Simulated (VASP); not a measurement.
# GdZn (P4mm) in VASP: further runs, part 2 of 2

VASP 6.6.1. Earlier steps stand in the parts before.

## 3. Single point, PBEsol, collinear spin, ferromagnetic start

INCAR reads:

```
SYSTEM = GdZn
PREC     = Accurate       ! precision mode
ENCUT    = 520            ! plane-wave cutoff, eV
EDIFF    = 1E-6           ! SCF threshold, eV
ISMEAR   = -1             ! smearing method
SIGMA    = 0.15           ! smearing width, eV
LREAL    = .FALSE.        ! projectors in reciprocal space
LASPH    = .TRUE.         ! aspherical terms in the spheres
NELM     = 150            ! most SCF steps
ALGO     = Normal         ! electronic algorithm
ISIF     = 2              ! what is computed and relaxed
LWAVE    = .FALSE.        ! write WAVECAR
LCHARG   = .TRUE.         ! write CHGCAR
ISPIN    = 2              ! spin polarisation
MAGMOM   = 4.9 0          ! initial moments
LORBIT   = 11             ! projections on sites
LMAXMIX  = 6              ! l up to which the mixer works
GGA      = PS             ! functional
LELF     = .TRUE.         ! ELF
LVHAR    = .TRUE.       
NBANDS   = 26             ! bands
```

KPOINTS reads:

```
Automatic mesh
0
G
  6 6 6
  0 0 0
```

POSCAR reads:

```
GdZn
1.0
    3.6180000000      0.0000000000      0.0000000000
    0.0000000000      3.6180000000      0.0000000000
    0.0000000000      0.0000000000      3.6180000000
Gd Zn
1 1
Direct
    0.0000000000      0.0000000000      0.0552791598
    0.5000000000      0.5000000000      0.5000000000
```

Potentials or basis: VASP PAW PBE potentials, release 64 (Gd, Zn).

On the command line:

```bash
$ cat potpaw_PBE.64/Gd/POTCAR potpaw_PBE.64/Zn/POTCAR > POTCAR
$ mpirun -np 1 vasp_std > vasp.out
```

OUTCAR:

```text
SYSTEM = GdZn
   PREC = Accurate
   ENCUT = 520
   EDIFF = 1E-6
   ISMEAR = -1
   LREAL = .FALSE.
   LASPH = .TRUE.
   NELM = 150
   ISIF = 2
   ISPIN = 2
   LORBIT = 11
   GGA = PS

 ion  position               nearest neighbor table
   1  0.000  0.000  0.055-   2 3.02   2 3.02   2 3.02   2 3.02   2 3.25   2 3.25   2 3.25   2 3.25

   2  0.500  0.500  0.500-   1 3.02   1 3.02   1 3.02   1 3.02   1 3.25   1 3.25   1 3.25   1 3.25

  LATTYP: Found a simple cubic cell.
 ALAT       =     3.6180000000
[... 1611 lines left out ...]

 VOLUME and BASIS-vectors are now :
 -----------------------------------------------------------------------------
  energy-cutoff  :      520.00
  volume of cell :       47.36
      direct lattice vectors                 reciprocal lattice vectors
     3.618000000  0.000000000  0.000000000     0.276395799  0.000000000  0.000000000
     0.000000000  3.618000000  0.000000000     0.000000000  0.276395799  0.000000000
     0.000000000  0.000000000  3.618000000     0.000000000  0.000000000  0.276395799

 POSITION                                       TOTAL-FORCE (eV/Angst)
 -----------------------------------------------------------------------------------
      0.00000      0.00000      0.20000         0.000000     -0.000000     -0.501168
      1.80900      1.80900      1.80900        -0.000000      0.000000      0.501168
 -----------------------------------------------------------------------------------
    total drift:                                0.000000      0.000000     -0.000485

  FREE ENERGIE OF THE ION-ELECTRON SYSTEM (eV)
  ---------------------------------------------------
  free  energy   TOTEN  =       -14.3218543496 eV

  energy  without entropy=      -14.1593900906  energy(sigma->0) =      -14.24062222

 total charge

# of ion       s       p       d       f       tot
--------------------------------------------------
    1        2.048   5.571   0.542   7.033  15.194
    2        0.691   0.393   9.687   0.000  10.770
--------------------------------------------------
tot          2.739   5.964  10.229   7.033  25.964

 magnetization (x)

# of ion       s       p       d       f       tot
--------------------------------------------------
    1        0.002  -0.059   0.177   6.754   6.873
    2       -0.020   0.018   0.009   0.000   0.007
--------------------------------------------------
tot         -0.019  -0.041   0.186   6.754   6.881
```

OSZICAR:

```text
N       E                     dE             d eps       ncg     rms          rms(c)
DAV:   1     0.161222367352E+03    0.16122E+03   -0.10722E+04  5552   0.546E+03
DAV:   2     0.133752925282E+02   -0.14785E+03   -0.12915E+03  5212   0.377E+02
[... 15 lines left out ...]
DAV:  18    -0.143220061012E+02   -0.27064E-04   -0.13090E-03  6714   0.103E+00    0.532E-01
DAV:  19    -0.143219417120E+02    0.64389E-04   -0.27150E-04  7130   0.155E-01    0.160E-01
DAV:  20    -0.143218713987E+02    0.70313E-04   -0.75471E-05  5856   0.273E-01    0.283E-01
DAV:  21    -0.143218628701E+02    0.85286E-05   -0.16642E-05  7182   0.720E-02    0.113E-01
DAV:  22    -0.143218540598E+02    0.88103E-05   -0.24929E-05  5268   0.158E-01    0.674E-02
DAV:  23    -0.143218543496E+02   -0.28974E-06   -0.51801E-06  6214   0.149E-02
   1 F= -.14321854E+02 E0= -.14240622E+02  d E =-.162464E+00  mag=     7.3658
```

stdout:

```text
POSCAR found type information on POSCAR GdZn
 POSCAR found :  2 types and       2 ions
 scaLAPACK will be used
 -----------------------------------------------------------------------------
|                                                                             |
|                                                                             |
|     You enforced a specific xc type in the INCAR file but a different       |
|     I HOPE YOU KNOW WHAT YOU ARE DOING!                                     |
|                                                                             |
 -----------------------------------------------------------------------------

 LDA part: xc-table for (Slater+PW92), standard interpolation
 POSCAR, INCAR and KPOINTS ok, starting setup
 FFT: planning ... GRIDC
 FFT: planning ... GRID_SOFT
 FFT: planning ... GRID
 WAVECAR not read
 entering main loop
```

Run time: 1.8 min. Hardware: 1 thread of Intel Xeon 6975P-C (Granite Rapids), shared host; peak memory 0.24 GiB.

What came out:

| Quantity | Value |
| --- | --- |
| Free energy | -14.3219 eV |
| Pressure | -2.6 GPa |
| Largest force | 0.501 eV/Å |
| Net moment | 7.37 μB per cell |
| Site moments | Gd +6.87; Zn +0.01 μB |
| Valence electrons inside the program's atomic spheres | Gd 15.19; Zn 10.77 |

Forces in eV/Å, atoms in the order of the input:
```
Gd   0.000  0.000 -0.501
Zn   0.000  0.000  0.501
```

Stress tensor (GPa, compression positive):
```
-2.52  0.00  0.00
 0.00 -2.52  0.00
 0.00  0.00 -2.82
```

Caveat: the PAW data sets were made with another functional, which shifts forces and pressure a little.
